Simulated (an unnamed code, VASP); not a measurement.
# Cross-check of MnAs between VASP and the unnamed code, part 2 of 2

Wanted: the spread between two codes on one cell, functional and k mesh.

VASP 6.6.1 and the unnamed code.

So far: The starting structure; VASP: relaxation of cell and atoms, LDA, DFT+U.

### Step 3. The unnamed code: relaxation of cell and atoms, LDA, DFT+U

Level of this step: the unnamed code beside VASP: Kohn-Sham DFT, plane waves, LDA, DFT+U (unnamed code).

The unnamed code runs on its default PAW (the set named soft_2) files.

The same cell, functional (in two slightly different forms), mesh and smearing now go to the unnamed code, which takes its cutoff from its data sets.

input.yaml

```yaml
crystal:
  lattice:
    - [3.7558239686, 0.0, 0.0]
    - [-1.8779119843, 3.2526389689, 0.0]
    - [0.0, 0.0, 5.7618927829]
  atoms:
    - { symbol: As, position: [0.3333333333, 0.6666666667, 0.25] }
    - { symbol: As, position: [0.6666666667, 0.3333333333, 0.75] }
    - { symbol: Mn, position: [0.0, 0.0, 0.5], spin: 4.0 }
    - { symbol: Mn, position: [0.0, 0.0, 0.0], spin: 4.0 }
hamiltonian:
  xc: lda
  pseudopotentials: { kind: paw }
  hubbard: { sites: [{ species: Mn, l: d, u_eff: 3.9 }] }
magnetization:
  spin_polarized: true
kpoints:
  mp_grid: { grid: [12, 12, 6] }
scf:
  occupations: { method: methfessel_paxton, width: 0.15 }
relax:
  f_tol: 0.01
  max_steps: 60
  cell: { stress_tol: 0.05 }
output:
  forces: true
  stress: true
  write_density: true
  write_potential: true
  elf: true
  volumetric_format: npy
```

Launch:

```console
$ dft run input.yaml --threads 4 --pin off --max-ram 9216MiB --backend cpu --events-out ev --progress --plain --runs-dir out
```

Numbers of over 12 decimals in the logs are rounded to 6 here.

What it wrote:

```text
As: projections on atomic orbitals take those of the free atom [Ar] 3d10 4s2 4p3, of charge +0.00 (hamiltonian.pseudopotentials.projection_atoms); the dataset's partial waves leave at most 1.7e-6 of an orbital's norm unspanned inside its sphere
Mn: projections on atomic orbitals take those of the free atom [Ne] 3s2 3p6 3d5 4s2, of charge +0.00 (hamiltonian.pseudopotentials.projection_atoms); the dataset's partial waves leave at most 9.0e-7 of an orbital's norm unspanned inside its sphere
Engine: dft, aarch64-unknown-linux-gnu
Pseudopotentials: kind: paw
Pseudopotential: As, paw, valence charge 15, recommended cutoff 420 eV (normal), As.paw
Pseudopotential: Mn, paw, valence charge 15, recommended cutoff 420 eV (normal), Mn.paw
Functional definition: SPW92
  exchange = slater_x
  correlation = pw_c
Crystal: 4 atoms, lattice volume = 70.389 Å³
Basis set: ecut = 420 eV, 1399 PW (Γ)
Bands: 41, of which v1, the nominal top of the filled ones, is band 30 counted from 1 (29 counted from 0)
Symmetry: 24 space group operations
Space group: P63/mmc (ITA 194), of the structure as read, at distance tolerance 4.1e-5 Å
Magnetic group: BNS 194.263 (UNI 1493), of the structure as read, at distance tolerance 4.1e-5 Å
k-points: 76 of 864
Non-local potential: As, projectors of the file, l = 0: 2, l = 1: 2, l = 2: 3, l = 3: 1
Non-local potential: Mn, projectors of the file, l = 0: 3, l = 1: 2, l = 2: 3, l = 3: 1
PAW form: soft (Blöchl's): semilocal exchange-correlation on the pseudo side does not see the compensation charge
PAW frozen core: As, regenerated for the run's functional, and the local potential with it (the file was generated under x = pbe(κ = 0.804, μ = 0.219515), c = pbe(β = 0.066725))
PAW frozen core: Mn, regenerated for the run's functional, and the local potential with it (the file was generated under x = pbe(κ = 0.804, μ = 0.219515), c = pbe(β = 0.066725))
PAW one-centre angular grid: As, 590 points (default); XC on 64 Gauss nodes
PAW one-centre angular grid: Mn, 590 points (default); XC on 64 Gauss nodes
Initial density: superposition of atomic densities (chi_scale 0.1, normalization cell)
Starting moments: Σ|m| = 8 μB on 2 of 4 sites
Initial wavefunctions: pseudopotential atomic-orbital guess
Functional: x = slater, c = lda
iter 1 solved again at ethr=5.25e-4 eV; its pass at ethr=3.10e-3 eV (dr2=3.15e-1 eV) is discarded
SCF iter   1: F=—  HF=-17225.889069 eV  |F-HF|=—  |Δ(HF+E_count)|=         —  Δρ=3.15e-2 (↑3.15e-2 ↓2.91e-2)  dr2=3.18e-1  dr2_m=5.14e-1  M=7.976 μB ∫|m|=8.832 μB  β_m=1.00  ethr=5.25e-4  ⟨swp⟩=1.0  Hψ=27896  notcnv=0
preconditioner: auto → Kerker (q_TF=auto, 2.657 Å⁻¹)  [metal: Δε(μ)=0.009 eV  Ē_g=9.245 eV  σ=0.150 eV  W_gap=0.03  n_scr=22 (ndim 8)  ℏωp=21.7 eV  f_vac=0.000  D(μ)=1.37/eV (n_scr^D=2)]
spin=Collinear: Kerker preconditioning applied to the charge; magnetization (m = ρ↑ − ρ↓) channel mixes plain (no charge-response kernel on spin).
SCF iter   2: F=—  HF=-17226.016744 eV  |F-HF|=—  |Δ(HF+E_count)|=   1.28e-1  Δρ=9.39e-3 (↑8.97e-3 ↓9.39e-3)  dr2=2.13e-1  dr2_m=5.12e-3  M=7.957 μB ∫|m|=8.984 μB  β_m=1.00  ethr=5.25e-4  ⟨swp⟩=1.6  Hψ=7372  notcnv=0
SCF iter   3: F=—  HF=-17226.054270 eV  |F-HF|=—  |Δ(HF+E_count)|=         —  Δρ=3.42e-3 (↑3.42e-3 ↓2.52e-3)  dr2=1.56e-2  dr2_m=4.10e-4  M=7.971 μB ∫|m|=9.019 μB  β_m=1.00  ethr=3.55e-4  ⟨swp⟩=2.0  Hψ=9927  notcnv=0  defer=98
Mixer restart at iter 3: flushing history
SCF iter   4: F=—  HF=-17226.106800 eV  |F-HF|=—  |Δ(HF+E_count)|=   5.25e-2  Δρ=1.64e-3 (↑1.57e-3 ↓1.64e-3)  dr2=6.96e-3  dr2_m=4.52e-4  M=7.981 μB ∫|m|=9.022 μB  β_m=1.00  ethr=2.59e-5  ⟨swp⟩=2.0  Hψ=9738  notcnv=0  defer=98
SCF iter   5: F=—  HF=-17226.134512 eV  |F-HF|=—  |Δ(HF+E_count)|=   2.77e-2  Δρ=1.39e-3 (↑1.39e-3 ↓1.14e-3)  dr2=6.33e-3  dr2_m=1.20e-4  M=7.989 μB ∫|m|=9.023 μB  β_m=1.00  ethr=1.16e-5  ⟨swp⟩=1.6  Hψ=8053  notcnv=0  defer=98
SCF iter   6: F=—  HF=-17226.151934 eV  |F-HF|=—  |Δ(HF+E_count)|=   1.74e-2  Δρ=2.39e-3 (↑2.39e-3 ↓2.23e-3)  dr2=1.25e-2  dr2_m=7.14e-5  M=8.003 μB ∫|m|=9.043 μB  β_m=1.00  ethr=1.05e-5  ⟨swp⟩=2.0  Hψ=11394  notcnv=0  defer=98
SCF iter   7: F=—  HF=-17226.157857 eV  |F-HF|=—  |Δ(HF+E_count)|=   5.92e-3  Δρ=8.29e-4 (↑4.26e-4 ↓8.29e-4)  dr2=5.31e-4  dr2_m=1.42e-4  M=8.005 μB ∫|m|=9.040 μB  β_m=1.00  ethr=1.05e-5  ⟨swp⟩=2.0  Hψ=8928  notcnv=0  defer=96
SCF iter   8: F=—  HF=-17226.161911 eV  |F-HF|=—  |Δ(HF+E_count)|=   4.05e-3  Δρ=6.46e-4 (↑6.46e-4 ↓4.40e-4)  dr2=6.31e-4  dr2_m=1.95e-5  M=8.006 μB ∫|m|=9.034 μB  β_m=0.30  ethr=8.85e-7  ⟨swp⟩=2.0  Hψ=10074  notcnv=0  defer=94
Mixer restart at iter 8: flushing history
spin-set hold released at iteration 8 (site moments contracting): the magnetisation degrees of freedom join the quasi-Newton model from the next iteration; the mixer history was flushed
SCF iter   9: F=—  HF=-17226.164509 eV  |F-HF|=—  |Δ(HF+E_count)|=   2.60e-3  Δρ=3.65e-4 (↑3.65e-4 ↓2.76e-4)  dr2=2.06e-4  dr2_m=1.33e-5  M=8.008 μB ∫|m|=9.034 μB  β_m=0.64  ethr=8.85e-7  ⟨swp⟩=2.1  Hψ=9708  notcnv=0  defer=94
[...]
SCF iter   8: F=—  HF=-17226.168183 eV  |F-HF|=—  |Δ(HF+E_count)|=   4.47e-3  Δρ=5.45e-4 (↑4.60e-4 ↓5.45e-4)  dr2=1.43e-4  dr2_m=1.21e-4  M=8.027 μB ∫|m|=9.104 μB  β_m=0.65  ethr=9.93e-7  ⟨swp⟩=2.2  Hψ=10121  notcnv=0  defer=93
SCF iter   9: F=—  HF=-17226.166862 eV  |F-HF|=—  |Δ(HF+E_count)|=         —  Δρ=3.38e-4 (↑3.38e-4 ↓2.80e-4)  dr2=1.49e-4  dr2_m=7.76e-6  M=8.030 μB ∫|m|=9.104 μB  β_m=0.65  ethr=2.38e-7  ⟨swp⟩=2.0  Hψ=11299  notcnv=0  defer=93
Mixer restart at iter 9: flushing history
iteration 9: the input's own smearing fills from here on; a Gaussian of 0.15 eV has filled iterations ahead of it
SCF iter  10: F=—  HF=-17226.166843 eV  |F-HF|=—  |Δ(HF+E_count)|=   1.90e-5  S|Δr|=    0.00e0  Δρ=2.56e-4 (↑2.56e-4 ↓1.91e-4)  dr2=1.16e-4  dr2_m=4.15e-6  M=8.030 μB ∫|m|=9.102 μB  β_m=0.55  ethr=2.38e-7  ⟨swp⟩=2.0  Hψ=10663  notcnv=0  defer=93
SCF iter  11: F=—  HF=-17226.166820 eV  |F-HF|=—  |Δ(HF+E_count)|=   2.26e-5  S|Δr|=    0.00e0  Δρ=8.80e-5 (↑3.68e-5 ↓8.80e-5)  dr2=9.79e-6  dr2_m=9.03e-7  M=8.030 μB ∫|m|=9.102 μB  β_m=0.78  ethr=1.93e-7  ⟨swp⟩=2.2  Hψ=9010  notcnv=0  defer=93
SCF iter  12: F=—  HF=-17226.166822 eV  |F-HF|=—  |Δ(HF+E_count)|=   2.07e-6  S|Δr|=    0.00e0  Δρ=2.81e-5 (↑2.81e-5 ↓1.47e-5)  dr2=1.13e-6  dr2_m=6.84e-8  M=8.030 μB ∫|m|=9.102 μB  β_m=0.89  ethr=1.63e-8  ⟨swp⟩=1.6  Hψ=7304  notcnv=0  defer=93
SCF iter  13: F=—  HF=-17226.166822 eV  |F-HF|=—  |Δ(HF+E_count)|=   1.14e-7  S|Δr|=    0.00e0  Δρ=8.63e-6 (↑8.63e-6 ↓6.08e-6)  dr2=1.35e-7  dr2_m=2.91e-9  M=8.030 μB ∫|m|=9.102 μB  β_m=0.81  ethr=1.88e-9  ⟨swp⟩=2.0  Hψ=9351  notcnv=0  defer=93
iter 14 met the thresholds in force, and the SCF goes on: an eigenvalue changes by 0.69 meV, over its tolerance of 0.50 meV (output.eigenvalues, Limitations)
SCF iter  14: F=-17226.166822 eV  HF=-17226.166822 eV  |F-HF|=2.44e-8  |Δ(HF+E_count)|=   6.63e-8  S|Δr|=    0.00e0  Δρ=6.20e-6 (↑6.20e-6 ↓2.64e-6)  dr2=4.54e-8  dr2_m=3.87e-9  M=8.030 μB ∫|m|=9.102 μB  β_m=0.91  ethr=1.67e-10  ⟨swp⟩=3.0  Hψ=14065  notcnv=0
SCF iter  15: F=-17226.166822 eV  HF=-17226.166822 eV  |F-HF|=1.55e-9  |Δ(HF+E_count)|=   4.62e-9  S|Δr|=    0.00e0  Δρ=1.50e-6 (↑1.50e-6 ↓8.71e-7)  dr2=3.69e-9  dr2_m=3.29e-10  M=8.030 μB ∫|m|=9.102 μB  ethr=7.57e-11  ⟨swp⟩=1.3  Hψ=15716  notcnv=0
SCF 1 converged in 15 iterations: F = -17226.166822 eV  dr2 = 3.69e-9
a single-point calculation of the run's input, under the relaxation's own `scf.mixing.negative_modes` where the relaxation goes by `scf.lower_state_search: light` itself or types `scf.max_iter`, was made at the relaxed geometry, from the atoms, in 15 SCF iterations in all. It converged +0.0 meV from the relaxation's final energy, with moments (-0.20, -0.20, 4.06, 4.06 Bohr magnetons, atom by atom), which does not count as lower, and the relaxation's result stands. No further magnetic order was relaxed to its end, and one can end lower (see `relax.adjacent_minimum`). Of the state that the single point found these notices stand: [rest of the remark cut]
SCF converged after 7 iterations
Stability not checked: this state was not tested for a lower state beside it, because cold or Methfessel-Paxton smearing, or corrected tetrahedra, fill the levels in a way that the test cannot read (fill_not_monotonic; see scf.lower_state_search)
Magnetization: 8.0298 μB (34.0149 up, 25.9851 down)
Absolute magnetization: 9.0983 μB (∫|ρ↑−ρ↓|, with the PAW one-centre terms)
Spin contamination: 0.5864 ħ² per cell (⟨S²⟩ above its minimum at these occupations)
Per-site moments (μB) at R_I (Å): [(-0.203787, 1.078884), (-0.203787, 1.078884), (4.055927, 1.078884), (4.055927, 1.078884)]
Free energy (F): -17226.166822 eV
Harris-Foulkes:  -17226.166822 eV  (|F-HF|=2.55e-11)
Internal energy: -17226.166678 eV  (E = F + TS)
E sigma→0 (E₀):  -17226.166786 eV
Entropy (-TS):   -0.000144 eV (-0.036 meV/atom)
Fermi energy:    12.336153 eV
--- Per-component energies (eV) ---
  E_band       = -991.378085
  E_kinetic    = 809.047584
  E_local      = -7345.526725  (includes V_loc(G=0)·N_el)
  E_nonlocal   = -823.366324
  E_hartree    = 3492.762551
  E_xc         = -380.719447
  E_vxc        = -445.842604  (∫ρ·V_xc dr)
  E_hubbard    = 2.445386  (on-site DFT+U / exact-exchange correction)
  E_vhub       = -16.292648  (the Hubbard potential's part of the band-sum identity)
  E_paw        = -6000.443387  (= ΣΔE_a)
  E_vpaw       = -154.922933  (= ΣTr[D̂ρ^β])
  E_aug_tail   = -0.000003  (compensation charges beyond the density's cutoff)
  E_ewald      = -6985.284680
  E_core_change = 4.918366  (= ΣΔE_core)
  E_smearing   = -0.000144  (= −TS)
  E_closure    = -0.000000  (closes the sum)
  Σ components = -17226.166822   (vs F -17226.166822, Δ=0.00e0)
--- Forces (eV/Å), atoms counted from 1 ---
  atom   1  As    -0.00000000    -0.00000000    -0.00000000
  atom   2  As     0.00000000     0.00000000     0.00000000
  atom   3  Mn     0.00000000     0.00000000     0.00000000
  atom   4  Mn     0.00000000     0.00000000     0.00000000
  max |Σ_I F_I| component: 1.73e-18 eV/Å
--- Stress (GPa, compression-positive) ---
        0.048211      -0.000000      -0.000000
       -0.000000       0.048211      -0.000000
       -0.000000      -0.000000       0.035646
  P = ⅓ Tr σ = 0.0440 GPa (0.440 kbar)
--- Band table (eV; the first three rows and the last of 152) ---
  k-point 0 ↑: bands = [... 26 lower, 7.1365, 7.1365, 7.8042, 7.8042, 9.2990, 12.7394, 12.7394, 13.5765, ... 7 higher]
  k-point 1 ↑: bands = [... 26 lower, 7.0934, 7.0934, 7.7039, 7.7039, 9.3012, 12.8117, 12.8909, 12.8909, ... 7 higher]
  k-point 2 ↑: bands = [... 26 lower, 7.0213, 7.0213, 7.4660, 7.4660, 9.4941, 11.4572, 13.2667, 13.2667, ... 7 higher]
  k-point 75 ↓: bands = [... 26 lower, 14.0178, 14.0178, 14.2600, 14.2600, 14.5728, 14.5728, 15.1032, 15.1032, ... 7 higher]
--- Relaxed structure (2 steps of the walk, 2 accepted, 1 SCFs on fresh bases) ---
  F+E_penalty+E_count = -17226.16682211 eV   max|allowed force component| = 3.036e-18 eV/Å   (the final SCF, on the basis selected at the relaxed cell)
  cell:  # Å, volume = 71.4411 Å³
    - [3.760910, 0.0, 0.0]
    - [-1.880455, 3.257043, 0.0]
    - [0.0, 0.0, 5.832192]
  atoms:
    - { symbol: As, position: [0.333333, 0.666667, 0.250000] }
    - { symbol: As, position: [0.666667, 0.333333, 0.75] }
    - { symbol: Mn, position: [0, 0, 0.500000] }
    - { symbol: Mn, position: [0, 0, 0.0] }
```

The job ended after 61 s (4 threads of Arm Neoverse N1, shared host; peak memory 0.75 GiB).

### Step 4. Differences

Known differences besides the PAW data sets themselves: U acts on the PAW sphere in VASP and on atomic orbitals in the unnamed code, so only states and trends compare; the two LDA forms differ slightly; both relaxations stop at a tolerance, which leaves soft axes loose, and VASP keeps its plane-wave basis; the data sets hold 60 valence electrons in the unnamed code (default PAW (the set named soft_2) files) and 36 in VASP; the cutoff is 420 eV in the unnamed code and 450 eV in VASP; the unnamed code makes its cores anew for this functional, VASP keeps those of its LDA data sets; the unnamed code adds a Pulay correction to the stress that steers its cell, VASP none; site moments are counted in spheres of each program's own size. Total energies have different zeros and are not compared.

Compared:

```tsv
quantity	unnamed code	VASP	difference
volume (Å³)	71.44	70.11	+1.90 %
edge a after relaxation, in the typed setting (Å)	3.761	3.738	+0.61 %
edge c after relaxation, in the typed setting (Å)	5.832	5.794	+0.66 %
total moment (μB)	8.03	7.93	+0.10
moment on Mn4 (μB)	4.06	4.07	-0.01
moment on Mn3 (μB)	4.06	4.07	-0.01
moment on As2 (μB)	-0.20	-0.17	-0.03
moment on As1 (μB)	-0.20	-0.17	-0.03
```

The walks stopped with 0.04 GPa left in the unnamed code and -0.01 GPa in VASP; each walk ends within a tolerance, so the volume difference is uncertain by about these residues over the bulk modulus, most in soft cells.

### Step 5. What came out

* difference in total moment (relaxation of cell and atoms, LDA, DFT+U): 0.097 μB
* difference in volume (relaxation of cell and atoms, LDA, DFT+U): +1.9 %

In words: The difference in total moment is 0.097 μB (relaxation of cell and atoms, LDA, DFT+U). Among the rows given in per cent, the largest difference of the relaxation of cell and atoms, LDA, DFT+U pair is in volume, +1.9 %. How closely two codes agree says nothing of how well the functional describes the real material.

[Lines on the potential files, build, host, timing and source positions are cut from VASP's logs without a mark.]

[Logs are printed without paths, hosts, clocks, repeated set-up lines and the standing remarks that a program may print on its own settings, such as how far it seeks lower states.]

[Hosts, paths, dates, database ids (printed as entryN), source tags and the programs' standing remarks are cut or masked in the printed files.]
